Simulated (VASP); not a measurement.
# Mo17S37 (a cell with a defect) in VASP: single point with PBE

Aim: the single point of Mo17S37 (a cell with a defect) with PBE.

All numbers are computed with VASP 6.6.1; they aren't measurements. Logs are shortened: lines on timing, memory, paths and dates and some standing lists are left out, and cuts for length are marked.

**1. The cell of the first run**

The cell holds a defect, 54 atoms: a = 9.367 Å, b = 9.367 Å, c = 12.083 Å, α = 90.00°, β = 90.00°, γ = 120.00°.

**2. Single point, PBE**

Input file INCAR:

```
PREC = Accurate
ENCUT = 400
EDIFF = 1E-6
ISMEAR = -1
SIGMA = 0.01
LREAL = Auto
LASPH = True
NELM = 120
ALGO = Normal
ISIF = 2
LWAVE = False
LCHARG = False
GGA = PE
NBANDS = 263
GGA_COMPAT = False
```

Input file KPOINTS:

```
regular mesh
0
Gamma
  1 1 1
```

Input file POSCAR:

```
Mo17S37
1.0
    9.3669867963      0.0000000847      0.0000000000
   -4.6834934715      8.1120484801      0.0000000000
    0.0000000000      0.0000000000     12.0827026882
Mo S
17 37
Direct
    0.2223509297      0.1112502260      0.2497766799
    0.1040426226      0.2140827461      0.7497778156
    0.2220976648      0.4445309908      0.2498083082
    0.1079952312      0.5519500581      0.7497530869
    0.2220135133      0.7777908605      0.2497632286
    0.1125226518      0.8872191538      0.7498090150
    0.5550877156      0.1112403615      0.2497647835
    0.4489637191      0.2200987086      0.7499662765
    0.5554463795      0.4443755378      0.2497551555
    0.5552951558      0.7777269822      0.2497226618
    0.4478233311      0.8917339286      0.7499033177
    0.8886030422      0.1112389411      0.2497687735
    0.7789129716      0.2208430871      0.7498067288
    0.8885796715      0.4447291446      0.2497516609
    0.7796029735      0.5507334325      0.7496840967
    0.8885695598      0.7774694372      0.2497531145
    0.7856643125      0.8957511870      0.7498214070
    0.2238956032      0.1111321213      0.6202107500
    0.1114069922      0.2218561772      0.3804441180
    0.2235535021      0.1108834695      0.8795464925
    0.1115521327      0.2219646110      0.1192128768
    0.2139811612      0.4326534392      0.6200756794
    0.1112764207      0.5552285202      0.3804635243
    0.2135515327      0.4325115451      0.8794730893
    0.1113577251      0.5553238948      0.1190709420
    0.2232518351      0.7766043509      0.6180660458
    0.1112815870      0.8884874094      0.3804239074
    0.2231220187      0.7765178317      0.8815725343
    0.1113241747      0.8885329688      0.1191064770
    0.5572143403      0.1101155577      0.6181026982
    0.4448245394      0.2222556178      0.3807949765
    0.5572895527      0.1100796916      0.8816525920
    0.4448214366      0.2221023642      0.1186638846
    0.4032205663      0.5965963575      0.7498557117
    0.5593731331      0.4405298868      0.6224022010
    0.4448154495      0.5551334666      0.3805300224
    0.5591942725      0.4403905087      0.8772212384
    0.4446843327      0.5550191002      0.1189952377
    0.5672959471      0.7862681688      0.6201429633
    0.4444876179      0.8884583779      0.3804532013
    0.5672511249      0.7859638575      0.8796454999
    0.4445763316      0.8885318846      0.1190665141
    0.8876875969      0.1124411213      0.6158209965
    0.7776818868      0.2220579587      0.3804393619
    0.8873866129      0.1121183354      0.8837666613
    0.7777762540      0.2221337614      0.1190828044
    0.8896652031      0.4424734815      0.6179888367
    0.7777098808      0.5549890522      0.3808479836
    0.8896188261      0.4425065944      0.8815413941
    0.7775677836      0.5550036866      0.1187190737
    0.8888418078      0.7761656051      0.6200850900
    0.7778697346      0.8882845176      0.3803213753
    0.8885898175      0.7758912719      0.8793950958
    0.7779879205      0.8884434176      0.1190915031
```

Potentials or basis: VASP PAW PBE potentials, release 64 (Mo_sv, S).

The run is started by

```sh
> cat potpaw_PBE.64/Mo_sv/POTCAR potpaw_PBE.64/S/POTCAR > POTCAR
> mpirun -np 1 vasp_gam > vasp.out
```

OUTCAR:

```text
PREC = Accurate
   ENCUT = 400
   EDIFF = 1E-6
   ISMEAR = -1
   LREAL = Auto
   LASPH = True
   NELM = 120
   ISIF = 2
   GGA = PE

 ion  position               nearest neighbor table
   1  0.222  0.111  0.250-  21 2.39  19 2.39  29 2.40  27 2.40  31 2.40  33 2.40   7 3.12   9 3.12
                             5 3.12   3 3.12  12 3.13  16 3.13
   2  0.104  0.214  0.750-  24 2.37  22 2.37  43 2.39  45 2.39  18 2.39  20 2.39  17 2.98  13 3.08
                             6 3.10   4 3.15   8 3.20
   3  0.222  0.445  0.250-  23 2.39  25 2.39  21 2.40  19 2.40  38 2.40  36 2.40  10 3.12   5 3.12
                            12 3.12   1 3.12   9 3.12  14 3.12
   4  0.108  0.552  0.750-  47 2.38  49 2.38  24 2.41  22 2.41  26 2.42  28 2.42  34 2.58  15 3.07
                            13 3.09   6 3.12   2 3.15  11 3.18
   5  0.222  0.778  0.250-  29 2.39  27 2.39  25 2.40  40 2.40  42 2.40  23 2.40  14 3.12   7 3.12
                            16 3.12   1 3.12   3 3.12  10 3.12
   6  0.113  0.887  0.750-  51 2.40  20 2.40  18 2.40  53 2.40  28 2.40  26 2.40   2 3.10  17 3.10
                             4 3.12  11 3.12   8 3.13  15 3.14
   7  0.555  0.111  0.250-  33 2.39  31 2.39  44 2.40  46 2.40  42 2.40  40 2.40   1 3.12   9 3.12
                             5 3.12  14 3.12  12 3.12  10 3.12
   8  0.449  0.220  0.750-  37 2.36  35 2.36  32 2.38  30 2.38  18 2.41  20 2.41  11 3.07  13 3.09
                            15 3.10   6 3.13   2 3.20
   9  0.555  0.444  0.250-  38 2.39  36 2.39  50 2.40  31 2.40  48 2.40  33 2.40   7 3.12  14 3.12
[... 18 lines left out ...]
  19  0.111  0.222  0.380-   1 2.39   3 2.40  12 2.40
  20  0.224  0.111  0.880-   2 2.39   6 2.40   8 2.41
  21  0.112  0.222  0.119-   1 2.39   3 2.40  12 2.40
  22  0.214  0.433  0.620-  34 2.29   2 2.37   4 2.41
  23  0.111  0.555  0.380-   3 2.39   5 2.40  14 2.40
[... 8 lines left out ...]
  32  0.557  0.110  0.882-   8 2.38  11 2.38  13 2.40
  33  0.445  0.222  0.119-   7 2.39   9 2.40   1 2.40
  34  0.403  0.597  0.750-  22 2.29  24 2.29  41 2.29  39 2.29  11 2.58   4 2.58
  35  0.559  0.441  0.622-  15 2.36   8 2.36
  36  0.445  0.555  0.381-   9 2.39  10 2.40   3 2.40
  37  0.559  0.440  0.877-   8 2.36  15 2.36
  38  0.445  0.555  0.119-   9 2.39   3 2.40  10 2.40
  39  0.567  0.786  0.620-  34 2.29  17 2.36  11 2.41
  40  0.444  0.888  0.380-  10 2.39   5 2.40   7 2.40
  41  0.567  0.786  0.880-  34 2.29  17 2.37  11 2.41
  42  0.445  0.889  0.119-  10 2.39   5 2.40   7 2.40
  43  0.888  0.112  0.616-   2 2.39  17 2.39  13 2.39
[... 9 lines left out ...]
  53  0.889  0.776  0.879-  17 2.39   6 2.40  15 2.41
  54  0.778  0.888  0.119-  16 2.39  10 2.40  12 2.40

  LATTYP: Found a hexagonal cell.
 ALAT       =     9.3669867963
 C/A-ratio  =     1.2899241721

  Lattice vectors:

 A1 = (   9.3669867963,   0.0000000847,   0.0000000000)
 A2 = (  -4.6834934715,   8.1120484801,   0.0000000000)
 A3 = (   0.0000000000,   0.0000000000,  12.0827026882)

Analysis of symmetry for initial positions (statically):
=====================================================================
 Subroutine PRICEL returns:
 Original cell was already a primitive cell.

 Routine SETGRP: Setting up the symmetry group for a
 hexagonal supercell.

 Subroutine GETGRP returns: Found  1 space group operations
 (whereof  1 operations were pure point group operations)
 out of a pool of 24 trial point group operations.

The static configuration has the point symmetry C_1 .

Analysis of symmetry for dynamics (positions and initial velocities):
=====================================================================
 Subroutine PRICEL returns:
 Original cell was already a primitive cell.

 Routine SETGRP: Setting up the symmetry group for a
 hexagonal supercell.

 Subroutine GETGRP returns: Found  1 space group operations
 (whereof  1 operations were pure point group operations)
 out of a pool of 24 trial point group operations.

The dynamic configuration has the point symmetry C_1 .

 Subroutine INISYM returns: Found  1 space group operations
 (whereof  1 operations are pure point group operations),
 and found     1 'primitive' translations

----------------------------------------------------------------------------------------

                                     Primitive cell

  volume of cell :     918.1096

[... 70 lines left out ...]
                 5           5
                 6           6
[... 46 lines left out ...]
                53          53
                54          54

----------------------------------------------------------------------------------------

 KPOINTS: regular mesh

Automatic generation of k-mesh.
 Grid dimensions read from file:
 generate k-points for:    1    1    1

 Generating k-lattice:

  Cartesian coordinates                     Fractional coordinates (reciprocal lattice)
     0.106757917  0.061636713  0.000000000     1.000000000  0.000000000  0.000000000
    -0.000000001  0.123273424  0.000000000     0.000000000  1.000000000  0.000000000
     0.000000000  0.000000000  0.082762940     0.000000000  0.000000000  1.000000000

  Length of vectors
     0.123273424  0.123273424  0.082762940

  Shift w.r.t. Gamma in fractional coordinates (k-lattice)
     0.000000000  0.000000000  0.000000000

 Subroutine IBZKPT returns following result:
 ===========================================

 Found      1 irreducible k-points:

 Following reciprocal coordinates:
            Coordinates               Weight
  0.000000  0.000000  0.000000      1.000000
   k-points           NKPTS =      1   k-points in BZ     NKDIM =      1   number of bands    NBANDS=    263
   number of dos      NEDOS =    301   number of ions     NIONS =     54
   total plane-waves  NPLWV = 327680
   dimension x,y,z NGX =    64 NGY =   64 NGZ =   80
   dimension x,y,z NGXF=   128 NGYF=  128 NGZF=  160
   ions per type =              17  37
   NGX,Y,Z   is equivalent  to a cutoff of  11.36, 11.36, 11.01 a.u.
   NGXF,Y,Z  is equivalent  to a cutoff of  22.72, 22.72, 22.01 a.u.
 SYSTEM =  unknown system
   PREC   = accura    normal or accurate (medium, high low for compatibility)
   ISTART =      0    job   : 0-new  1-cont  2-samecut
   ICHARG =      2    charge: 1-file 2-atom 10-const
   ISPIN  =      1    spin polarized calculation?
   LNONCOLLINEAR =      F non collinear calculations
   LSORBIT =      F    spin-orbit coupling
   LASPH  =      T    aspherical Exc in radial PAW
   ENCUT  =  400.0 eV  29.40 Ry    5.42 a.u.  15.28 15.28 19.70*2*pi/ulx,y,z
   NELM   =    120;   NELMIN=  2; NELMDL= -5     # of ELM steps
   EDIFF  = 0.1E-05   stopping-criterion for ELM
   LREAL  =      T    real-space projection
   EDIFFG = 0.1E-04   stopping-criterion for IOM
   NSW    =      0    number of steps for IOM
   IBRION =     -1    ionic relax: 0-MD 1-quasi-New 2-CG
   NFREE  =      0    steps in history (QN), initial steepest desc. (CG)
   ISIF   =      2    stress and relaxation
   ISYM   =      2    0-nonsym 1-usesym 2-fastsym
   POTIM  = 0.5000    time-step for ionic-motion
   TEBEG  =    0.0;   TEEND  =   0.0 temperature during run
   PSTRESS=    0.0 pullay stress
   NELECT =     460.0000    total number of electrons
   NUPDOWN=      -1.0000    fix difference up-down
   EMIN   =  10.00;   EMAX   =-10.00  energy-range for DOS
   EFERMI =   0.00;   METHOD = LEGACY
   ISMEAR =    -1;   SIGMA  =   0.01  broadening in eV -4-tet -1-fermi 0-gaus
   EFERMI_NEDOS =   21; number of points for ismear=-14 and -15
   IALGO  =     38    algorithm
   IMIX   =      4    mixing-type and parameters
     AMIX     =   0.40;   BMIX     =  1.00
     AMIX_MAG =   1.60;   BMIX_MAG =  1.00
  volume/ion in A,a.u.               =      17.00       114.74
  Fermi-wavevector in a.u.,A,eV,Ry     =   1.300257  2.457130 23.002945  1.690669
  Thomas-Fermi vector in A             =   2.431468
   LORBIT       =      0    0 simple, 1 ext, 2 COOP (PROOUT), +10 PAW based schemes
   GGA     = PE    functional components
   LHFCALC =     F    Hartree Fock is set to
   AEXX    =    0.0000 exact exchange contribution
   IVDW    =     0    specifies the selected vdW correction
   LEPSILON=     F    determine dielectric tensor
   LRPA    =     F    only Hartree local field effects (RPA)
 non-spin polarized calculation
  energy-cutoff  :      400.00
  volume of cell :      918.11
 maximum number of plane-waves:      8324
 NGX is ok and might be reduce to    64
   NGX = 31   NGY = 31   NGZ = 39

 number of electron     460.0000083 magnetization

 Free energy of the ion-electron system (eV)
  ---------------------------------------------------
  ext. energy  EPLUGINS =         0.00000000
  ---------------------------------------------------
  free energy    TOTEN  =      -377.21243365 eV

  energy without entropy =     -377.21243358  energy(sigma->0) =     -377.21243362

 E-fermi :   8.2878     XC(G=0): -11.0840

 val. band max:        8.1268814347   @ k =   0.0000   0.0000   0.0000
 cond. band min:       8.4487309924   @ k =   0.0000   0.0000   0.0000
 fundamental gap:      0.3218495577
 Fermi energy:         8.2878064642

 k-point     1 :       0.0000    0.0000    0.0000
  band No.  band energies     occupation
      1     -53.4396      2.00000
      2     -53.4293      2.00000
      3     -53.3980      2.00000
      4     -53.3721      2.00000
      5     -53.3615      2.00000
      6     -53.3605      2.00000
[... 234 lines left out ...]
    241       9.6001      0.00000
    242       9.6566      0.00000
 [bands above 242 left out]

------------------------ aborting loop because EDIFF is reached ----------------------------------------

  FORCE on cell =-STRESS in cart. coord.  units (eV):
  Direction    XX          YY          ZZ          XY          YZ          ZX
  --------------------------------------------------------------------------------------
  -------------------------------------------------------------------------------------
  Total       47.8673925     47.4849365     13.7252252     -0.3439067      0.1980137      0.1182558
  in kB       83.5325647     82.8651474     23.9516549     -0.6001458      0.3455503      0.2063662
  external PRESSURE =      63.4497890 kB  Pullay stress =       0.0000000 kB

 VOLUME and BASIS-vectors are now :
 -----------------------------------------------------------------------------
  energy-cutoff  :      400.00
  volume of cell :      918.11
      direct lattice vectors                 reciprocal lattice vectors
     9.366986796  0.000000085  0.000000000     0.106757917  0.061636713  0.000000000
    -4.683493472  8.112048480  0.000000000    -0.000000001  0.123273424  0.000000000
     0.000000000  0.000000000 12.082702688     0.000000000  0.000000000  0.082762940

 POSITION                                       TOTAL-FORCE (eV/Angst)
 -----------------------------------------------------------------------------------
      1.56172      0.90247      3.01798         0.132279     -0.053650      0.002570
     -0.02809      1.73665      9.05934         0.171955     -0.539718      0.009868
     -0.00157      3.60606      3.01836         0.117530     -0.083773      0.000164
     -1.57346      4.47745      9.05904        -0.301494     -0.070663     -0.000175
     -1.56318      6.30948      3.01781         0.204275     -0.117295      0.000438
     -3.10129      7.19716      9.05972        -0.499676      0.287637     -0.000259
[... 46 lines left out ...]
      4.68953      6.29407     10.62547         0.151379     -0.038587     -0.481580
      3.12638      7.20710      1.43895        -0.110075      0.041294      0.360644
 -----------------------------------------------------------------------------------
    total drift:                                0.002991     -0.002058     -0.000287

  FREE ENERGIE OF THE ION-ELECTRON SYSTEM (eV)
  ---------------------------------------------------
  free  energy   TOTEN  =      -377.2124336534 eV

  energy  without entropy=     -377.2124335833  energy(sigma->0) =     -377.21243362
```

Run time: 16 min. Hardware: 1 thread of Intel Xeon 8259CL, shared host; peak memory 0.65 GiB.

Results:

| Quantity | Value |
| --- | --- |
| Free energy | -377.2124 eV |
| Pressure | 6.3 GPa |
| Largest force | 0.642 eV/Å |

Forces on the atoms (eV/Å):
```
Mo   0.132 -0.054  0.003
Mo   0.172 -0.540  0.010
Mo   0.118 -0.084  0.000
Mo  -0.301 -0.071  0.000
Mo   0.204 -0.117  0.000
Mo  -0.500  0.288  0.000
Mo   0.143 -0.018  0.000
Mo  -0.093  0.030 -0.017
Mo   0.132 -0.076  0.000
Mo   0.131 -0.059  0.000
Mo  -0.092  0.300 -0.001
Mo   0.073 -0.043  0.000
Mo  -0.367  0.213  0.001
Mo   0.086 -0.115  0.001
Mo  -0.069  0.071  0.015
Mo   0.112 -0.087 -0.003
Mo   0.559  0.128 -0.008
S    0.106 -0.113  0.481
S   -0.092  0.074 -0.360
S    0.113 -0.098 -0.490
S   -0.101  0.068  0.347
S    0.285  0.550  0.077
S   -0.038  0.017 -0.388
S    0.305  0.557 -0.068
S   -0.037  0.007  0.391
S    0.079 -0.044  0.494
S   -0.083  0.050 -0.388
S    0.079 -0.047 -0.494
S   -0.085  0.047  0.389
S    0.006 -0.056  0.214
S   -0.043  0.047 -0.384
S    0.009 -0.053 -0.212
S   -0.051  0.060  0.395
S   -0.338  0.193 -0.001
S   -0.016 -0.009 -0.036
S   -0.076  0.041 -0.396
S   -0.001  0.016  0.035
S   -0.073  0.045  0.397
S   -0.332 -0.545  0.067
S   -0.024  0.029 -0.391
S   -0.336 -0.525 -0.082
S   -0.033  0.024  0.389
S    0.169 -0.118  0.593
S   -0.025  0.018 -0.420
S    0.184 -0.088 -0.592
S   -0.030  0.012  0.421
S    0.051  0.018  0.210
S   -0.077  0.014 -0.394
S    0.050  0.023 -0.214
S   -0.062  0.013  0.385
S    0.140 -0.049  0.488
S   -0.110  0.053 -0.347
S    0.151 -0.039 -0.482
S   -0.110  0.041  0.361
```

Caveat: the k points lie up to 0.77 Å⁻¹ apart.
